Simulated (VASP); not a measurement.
# Cu3N (Pm-3m) in VASP: single point with HSE06

Aim: the single point of Cu3N with HSE06.

Program: VASP 6.6.1. These are calculated values, not measurements. Logs are shortened: lines on timing, memory, paths and dates and some standing lists are left out, and cuts for length are marked.

## Step 1: The cell of the first run

Symmetry: Pm-3m, No. 221, cubic system. Conventional cell: a = 3.807 Å, b = 3.807 Å, c = 3.807 Å, α = 90.00°, β = 90.00°, γ = 90.00°. Cu (site symmetry 4/mmm) has 2 N at 1.90 Å within 2.5 Å. Within 2.5 Å of N (site symmetry m-3m) lie 6 Cu at 1.90 Å.

## Step 2: Single point, HSE06

Input file POSCAR:

```
Cu3N
1.0
    3.8070000000      0.0000000000      0.0000000000
    0.0000000000      3.8070000000      0.0000000000
    0.0000000000      0.0000000000      3.8070000000
Cu N
3 1
Direct
    0.0000000000      0.0000000000      0.5000000000
    0.0000000000      0.5000000000      0.0000000000
    0.5000000000      0.0000000000      0.0000000000
    0.0000000000      0.0000000000      0.0000000000
```

Input file INCAR.step1:

```
SYSTEM = Cu3N
PREC     = Accurate       ! precision mode
ENCUT    = 520            ! plane-wave cutoff, eV
EDIFF    = 1E-5           ! SCF threshold, eV
ISMEAR   = 0              ! smearing method
SIGMA    = 0.02           ! smearing width, eV
LREAL    = .FALSE.        ! projectors in reciprocal space
LASPH    = .TRUE.         ! aspherical terms in the spheres
NELM     = 120            ! most SCF steps
ALGO     = Normal         ! electronic algorithm
ISIF     = 2              ! what is computed and relaxed
LWAVE    = .TRUE.         ! write WAVECAR
GGA      = PE             ! functional
NBANDS   = 27             ! bands
GGA_COMPAT= .FALSE.      
LUSENCCL = .FALSE.
```

Input file INCAR.step2:

```
SYSTEM = Cu3N
PREC     = Accurate       ! precision mode
ENCUT    = 520            ! plane-wave cutoff, eV
EDIFF    = 1E-6           ! SCF threshold, eV
ISMEAR   = 0              ! smearing method
SIGMA    = 0.02           ! smearing width, eV
LREAL    = .FALSE.        ! projectors in reciprocal space
LASPH    = .TRUE.         ! aspherical terms in the spheres
NELM     = 120            ! most SCF steps
ALGO     = Normal         ! electronic algorithm
ISIF     = 2              ! what is computed and relaxed
LWAVE    = .FALSE.        ! write WAVECAR
LCHARG   = .TRUE.         ! write CHGCAR
GGA      = PE             ! functional
LHFCALC  = .TRUE.         ! exact exchange
HFSCREEN = 0.2079         ! screening, 1/A
PRECFOCK = Normal       
LELF     = .TRUE.         ! ELF
LVHAR    = .TRUE.       
ISTART   = 1            
NBANDS   = 27             ! bands
GGA_COMPAT= .FALSE.      
LUSENCCL = .FALSE.
```

Input file KPOINTS:

```
regular mesh
0
G
  4 4 4
  0 0 0
```

Potentials or basis: VASP PAW PBE potentials, release 64 (Cu, N).

Run with:

```sh
cat potpaw_PBE.64/Cu/POTCAR potpaw_PBE.64/N/POTCAR > POTCAR
cp INCAR.step1 INCAR
mpirun -np 1 vasp_std > vasp.out
cp INCAR.step2 INCAR
mpirun -np 1 vasp_std > vasp.out
```

OUTCAR:

```text
SYSTEM = Cu3N
   PREC = Accurate
   ENCUT = 520
   EDIFF = 1E-6
   ISMEAR = 0
   LREAL = .FALSE.
   LASPH = .TRUE.
   NELM = 120
   ISIF = 2
   GGA = PE
   LHFCALC = .TRUE.
   HFSCREEN = 0.2079
   PRECFOCK = Normal
   ISTART = 1

 ion  position               nearest neighbor table
   1  0.000  0.000  0.500-   4 1.90   4 1.90   2 2.69   2 2.69   3 2.69   3 2.69   2 2.69   2 2.69
                             3 2.69   3 2.69
   2  0.000  0.500  0.000-   4 1.90   4 1.90   1 2.69   1 2.69   1 2.69   3 2.69   3 2.69   1 2.69
                             3 2.69   3 2.69
   3  0.500  0.000  0.000-   4 1.90   4 1.90   1 2.69   1 2.69   2 2.69   1 2.69   2 2.69   2 2.69
                             1 2.69   2 2.69
   4  0.000  0.000  0.000-   1 1.90   2 1.90   3 1.90   1 1.90   2 1.90   3 1.90

  LATTYP: Found a simple cubic cell.
 ALAT       =     3.8070000000

  Lattice vectors:

 A1 = (   3.8070000000,   0.0000000000,   0.0000000000)
 A2 = (   0.0000000000,   3.8070000000,   0.0000000000)
 A3 = (   0.0000000000,   0.0000000000,   3.8070000000)

Analysis of symmetry for initial positions (statically):
=====================================================================
 Subroutine PRICEL returns:
 Original cell was already a primitive cell.

 Routine SETGRP: Setting up the symmetry group for a
 simple cubic supercell.

 Subroutine GETGRP returns: Found 48 space group operations
 (whereof 48 operations were pure point group operations)
 out of a pool of 48 trial point group operations.

The static configuration has the point symmetry O_h .

Analysis of symmetry for dynamics (positions and initial velocities):
=====================================================================
 Subroutine PRICEL returns:
 Original cell was already a primitive cell.

 Routine SETGRP: Setting up the symmetry group for a
 simple cubic supercell.

 Subroutine GETGRP returns: Found 48 space group operations
 (whereof 48 operations were pure point group operations)
 out of a pool of 48 trial point group operations.

The dynamic configuration has the point symmetry O_h .

 Subroutine INISYM returns: Found 48 space group operations
 (whereof 48 operations are pure point group operations),
 and found     1 'primitive' translations

----------------------------------------------------------------------------------------

                                     Primitive cell

  volume of cell :      55.1758

  direct lattice vectors                    reciprocal lattice vectors
     3.807000000  0.000000000  0.000000000     0.262674022  0.000000000  0.000000000
     0.000000000  3.807000000  0.000000000     0.000000000  0.262674022  0.000000000
     0.000000000  0.000000000  3.807000000     0.000000000  0.000000000  0.262674022

  length of vectors
     3.807000000  3.807000000  3.807000000     0.262674022  0.262674022  0.262674022

  position of ions in fractional coordinates (direct lattice)
     0.000000000  0.000000000  0.500000000
     0.000000000  0.500000000  0.000000000
     0.500000000  0.000000000  0.000000000
     0.000000000  0.000000000  0.000000000

  ion indices of the primitive-cell ions
   primitive index   ion index
                 1           1
                 2           2
                 3           3
                 4           4

----------------------------------------------------------------------------------------

 KPOINTS: regular mesh

Automatic generation of k-mesh.
 Grid dimensions read from file:
 generate k-points for:    4    4    4

 Generating k-lattice:

  Cartesian coordinates                     Fractional coordinates (reciprocal lattice)
     0.065668505  0.000000000  0.000000000     0.250000000  0.000000000  0.000000000
     0.000000000  0.065668505  0.000000000     0.000000000  0.250000000  0.000000000
     0.000000000  0.000000000  0.065668505     0.000000000  0.000000000  0.250000000

  Length of vectors
     0.065668505  0.065668505  0.065668505

  Shift w.r.t. Gamma in fractional coordinates (k-lattice)
     0.000000000  0.000000000  0.000000000

 Subroutine IBZKPT returns following result:
 ===========================================

 Found     10 irreducible k-points:

 Following reciprocal coordinates:
            Coordinates               Weight
  0.000000  0.000000  0.000000      1.000000
  0.250000  0.000000  0.000000      6.000000
  0.500000  0.000000  0.000000      3.000000
  0.250000  0.250000  0.000000     12.000000
  0.500000  0.250000  0.000000     12.000000
  0.500000  0.500000  0.000000      3.000000
  0.250000  0.250000  0.250000      8.000000
  0.500000  0.250000  0.250000     12.000000
  0.500000  0.500000  0.250000      6.000000
  0.500000  0.500000  0.500000      1.000000
   k-points           NKPTS =     10   k-points in BZ     NKDIM =     64   number of bands    NBANDS=     27
   number of dos      NEDOS =    301   number of ions     NIONS =      4
   total plane-waves  NPLWV =  21952
   dimension x,y,z NGX =    28 NGY =   28 NGZ =   28
   dimension x,y,z NGXF=    56 NGYF=   56 NGZF=   56
   ions per type =               3   1
   NGX,Y,Z   is equivalent  to a cutoff of  12.23, 12.23, 12.23 a.u.
   NGXF,Y,Z  is equivalent  to a cutoff of  24.45, 24.45, 24.45 a.u.
 SYSTEM =  Cu3N
   PREC   = accura    normal or accurate (medium, high low for compatibility)
   ISTART =      1    job   : 0-new  1-cont  2-samecut
   ICHARG =      0    charge: 1-file 2-atom 10-const
   ISPIN  =      1    spin polarized calculation?
   LNONCOLLINEAR =      F non collinear calculations
   LSORBIT =      F    spin-orbit coupling
   LASPH  =      T    aspherical Exc in radial PAW
   ENCUT  =  520.0 eV  38.22 Ry    6.18 a.u.   7.08  7.08  7.08*2*pi/ulx,y,z
   NELM   =    120;   NELMIN=  2; NELMDL=  0     # of ELM steps
   EDIFF  = 0.1E-05   stopping-criterion for ELM
   LREAL  =      F    real-space projection
   EDIFFG = 0.1E-04   stopping-criterion for IOM
   NSW    =      0    number of steps for IOM
   IBRION =     -1    ionic relax: 0-MD 1-quasi-New 2-CG
   NFREE  =      0    steps in history (QN), initial steepest desc. (CG)
   ISIF   =      2    stress and relaxation
   ISYM   =      3    0-nonsym 1-usesym 2-fastsym
   POTIM  = 0.5000    time-step for ionic-motion
   TEBEG  =    0.0;   TEEND  =   0.0 temperature during run
   PSTRESS=    0.0 pullay stress
   NELECT =      38.0000    total number of electrons
   NUPDOWN=      -1.0000    fix difference up-down
   EMIN   =  10.00;   EMAX   =-10.00  energy-range for DOS
   EFERMI =   0.00;   METHOD = LEGACY
   ISMEAR =     0;   SIGMA  =   0.02  broadening in eV -4-tet -1-fermi 0-gaus
   EFERMI_NEDOS =   21; number of points for ismear=-14 and -15
   IALGO  =     38    algorithm
   IMIX   =      1    mixing-type and parameters
     AMIX     =   0.40;   BMIX     =  1.00
     AMIX_MAG =   1.60;   BMIX_MAG =  1.00
  volume/ion in A,a.u.               =      13.79        93.09
  Fermi-wavevector in a.u.,A,eV,Ry     =   1.445728  2.732029 28.437924  2.090128
  Thomas-Fermi vector in A             =   2.563877
   LORBIT       =      0    0 simple, 1 ext, 2 COOP (PROOUT), +10 PAW based schemes
   GGA     = PE    functional components
   LHFCALC =     T    Hartree Fock is set to
   PRECFOCK=normal    Normal, Fast or Accurate (Low or Medium for compatibility)
   ENCUT4O =  -1.0   cutoff for four orbital integrals eV
   NKREDX  =     1    reduce k-point grid by
   NKREDY  =     1    reduce k-point grid by
   NKREDZ  =     1    reduce k-point grid by
   AEXX    =    0.2500 exact exchange contribution
   HFSCREEN=    0.2079 screening length (either q_TF or 0.3 A-1)
   HFSCREENC=   0.2079 screening length for correlation (either q_TF or 0.3 A-1)
   ENCUTFOCK=  -1.0 apply spherical cutoff to Coloumb kernel
   IVDW    =     0    specifies the selected vdW correction
   LEPSILON=     F    determine dielectric tensor
   LRPA    =     F    only Hartree local field effects (RPA)
 non-spin polarized calculation
 Gauss-broadening in eV      SIGMA  =   0.02
  energy-cutoff  :      520.00
  volume of cell :       55.18
 maximum number of plane-waves:      1503
  NGX = 24; NGY = 24; NGZ = 24

 number of electron      37.9999908 magnetization

 Free energy of the ion-electron system (eV)
  ---------------------------------------------------
  ext. energy  EPLUGINS =         0.00000000
  ---------------------------------------------------
  free energy    TOTEN  =       -20.42940792 eV

  energy without entropy =      -20.42940792  energy(sigma->0) =      -20.42940792

 E-fermi :   4.2778     XC(G=0):  -8.8405

 val. band max:        4.1605129298   @ k =   0.5000   0.5000   0.5000
 cond. band min:       5.1145224033   @ k =   0.5000   0.5000   0.0000
 fundamental gap:      0.9540094735
 Fermi energy:         4.2778338896

 k-point     1 :       0.0000    0.0000    0.0000
  band No.  band energies     occupation
      1     -13.9778      2.00000
      2      -1.4743      2.00000
      3      -0.6544      2.00000
      4      -0.6544      2.00000
      5      -0.6544      2.00000
      6      -0.6352      2.00000
[... 19 lines left out ...]
     26      18.3304      0.00000
     27      18.3305      0.00000

 k-point     2 :       0.2500    0.0000    0.0000
  band No.  band energies     occupation
      1     -13.7616      2.00000
      2      -2.4477      2.00000
      3      -1.4313      2.00000
      4      -1.4313      2.00000
      5      -0.8938      2.00000
      6      -0.5971      2.00000
[... 19 lines left out ...]
     26      15.7247      0.00000
     27      16.3950      0.00000

 k-point     3 :       0.5000    0.0000    0.0000
  band No.  band energies     occupation
      1     -13.5233      2.00000
      2      -3.5852      2.00000
      3      -1.7612      2.00000
      4      -1.7612      2.00000
      5      -0.5347      2.00000
      6      -0.3436      2.00000
[... 19 lines left out ...]
     26      15.2196      0.00000
     27      15.2196      0.00000

 k-point     4 :       0.2500    0.2500    0.0000
  band No.  band energies     occupation
      1     -13.5430      2.00000
      2      -2.6823      2.00000
      3      -2.6739      2.00000
      4      -1.8494      2.00000
      5      -0.4472      2.00000
      6      -0.2960      2.00000
[... 19 lines left out ...]
     26      15.4292      0.00000
     27      16.8889      0.00000

 k-point     5 :       0.5000    0.2500    0.0000
  band No.  band energies     occupation
      1     -13.3016      2.00000
      2      -3.7168      2.00000
      3      -2.8694      2.00000
      4      -2.1213      2.00000
      5      -0.1180      2.00000
      6      -0.0030      2.00000
[... 19 lines left out ...]
     26      16.1015      0.00000
     27      16.2149      0.00000

 k-point     6 :       0.5000    0.5000    0.0000
  band No.  band energies     occupation
      1     -13.0559      2.00000
      2      -3.8373      2.00000
      3      -3.8373      2.00000
      4      -2.3719      2.00000
      5       0.2612      2.00000
      6       0.2612      2.00000
[... 19 lines left out ...]
     26      16.3885      0.00000
     27      17.8255      0.00000

 k-point     7 :       0.2500    0.2500    0.2500
  band No.  band energies     occupation
      1     -13.3214      2.00000
      2      -2.9165      2.00000
      3      -2.9165      2.00000
      4      -2.8634      2.00000
      5      -0.1141      2.00000
      6      -0.0201      2.00000
[... 19 lines left out ...]
     26      16.4464      0.00000
     27      17.9245      0.00000

 k-point     8 :       0.5000    0.2500    0.2500
  band No.  band energies     occupation
      1     -13.0760      2.00000
      2      -3.8546      2.00000
      3      -3.1125      2.00000
      4      -3.0484      2.00000
      5      -0.0298      2.00000
      6       0.0382      2.00000
[... 19 lines left out ...]
     26      15.2074      0.00000
     27      19.5239      0.00000

 k-point     9 :       0.5000    0.5000    0.2500
  band No.  band energies     occupation
      1     -12.8250      2.00000
      2      -3.9797      2.00000
      3      -3.9797      2.00000
      4      -3.2559      2.00000
      5      -0.1665      2.00000
      6       0.2464      2.00000
[... 19 lines left out ...]
     26      14.1976      0.00000
     27      18.8237      0.00000

 k-point    10 :       0.5000    0.5000    0.5000
  band No.  band energies     occupation
      1     -12.5668      2.00000
      2      -4.1083      2.00000
      3      -4.1083      2.00000
      4      -4.1083      2.00000
      5      -0.3664      2.00000
      6       0.2690      2.00000
[... 19 lines left out ...]
     26      14.3828      0.00000
     27      16.7979      0.00000

------------------------ aborting loop because EDIFF is reached ----------------------------------------

  FORCE on cell =-STRESS in cart. coord.  units (eV):
  Direction    XX          YY          ZZ          XY          YZ          ZX
  --------------------------------------------------------------------------------------
  -------------------------------------------------------------------------------------
  Total        0.6794861      0.6794861      0.6794861     -0.0000000      0.0000000      0.0000000
  in kB       19.7307009     19.7307009     19.7307009     -0.0000000      0.0000000      0.0000000
  external PRESSURE =      19.7307009 kB  Pullay stress =       0.0000000 kB

 VOLUME and BASIS-vectors are now :
 -----------------------------------------------------------------------------
  energy-cutoff  :      520.00
  volume of cell :       55.18
      direct lattice vectors                 reciprocal lattice vectors
     3.807000000  0.000000000  0.000000000     0.262674022  0.000000000  0.000000000
     0.000000000  3.807000000  0.000000000     0.000000000  0.262674022  0.000000000
     0.000000000  0.000000000  3.807000000     0.000000000  0.000000000  0.262674022

 POSITION                                       TOTAL-FORCE (eV/Angst)
 -----------------------------------------------------------------------------------
      0.00000      0.00000      1.90350         0.000000      0.000000      0.000000
      0.00000      1.90350      0.00000         0.000000      0.000000      0.000000
      1.90350      0.00000      0.00000         0.000000      0.000000      0.000000
      0.00000      0.00000      0.00000         0.000000      0.000000      0.000000
 -----------------------------------------------------------------------------------
    total drift:                               -0.000001      0.000000     -0.000003

  FREE ENERGIE OF THE ION-ELECTRON SYSTEM (eV)
  ---------------------------------------------------
  free  energy   TOTEN  =       -20.4294079231 eV

  energy  without entropy=      -20.4294079231  energy(sigma->0) =      -20.42940792
```

Wall time 25 min (1 × NVIDIA H100 80GB with 1 thread of AMD EPYC 7R13 (Zen 3), shared host); peak memory 1.2 GiB.

What came out:

| Quantity | Value |
| --- | --- |
| Free energy | -20.4294 eV |
| Pressure | 2.0 GPa |
| Band gap on the k mesh | 0.95 eV (least direct gap 1.68 eV) |

Levels at points of the mesh, in eV from the valence-band top:
| k point | band 15 | band 16 | band 17 | band 18 | band 19 | band 20 | band 21 | band 22 | band 23 | band 24 |
| --- | --- | --- | --- | --- | --- | --- | --- | --- | --- | --- |
| (0.00, 0.00, 0.00) | -2.77 | -2.68 | -2.68 | -2.68 | -2.58 | 2.33 | 6.93 | 6.93 | 8.15 | 8.15 |
| (0.50, 0.00, 0.00) | -3.01 | -2.75 | -2.68 | -1.83 | -1.83 | 3.08 | 4.65 | 8.64 | 8.64 | 8.73 |
| (0.50, 0.50, 0.00) | -3.00 | -2.63 | -1.39 | -1.39 | -0.93 | 0.95 | 5.35 | 6.43 | 6.43 | 9.77 |
| (0.50, 0.50, 0.50) | -2.67 | -2.67 | 0.00 | 0.00 | 0.00 | 1.83 | 1.83 | 1.83 | 7.12 | 10.22 |

Caveat: the PAW data sets were made with another functional, which shifts forces and pressure a little. A k mesh can miss the band edges.
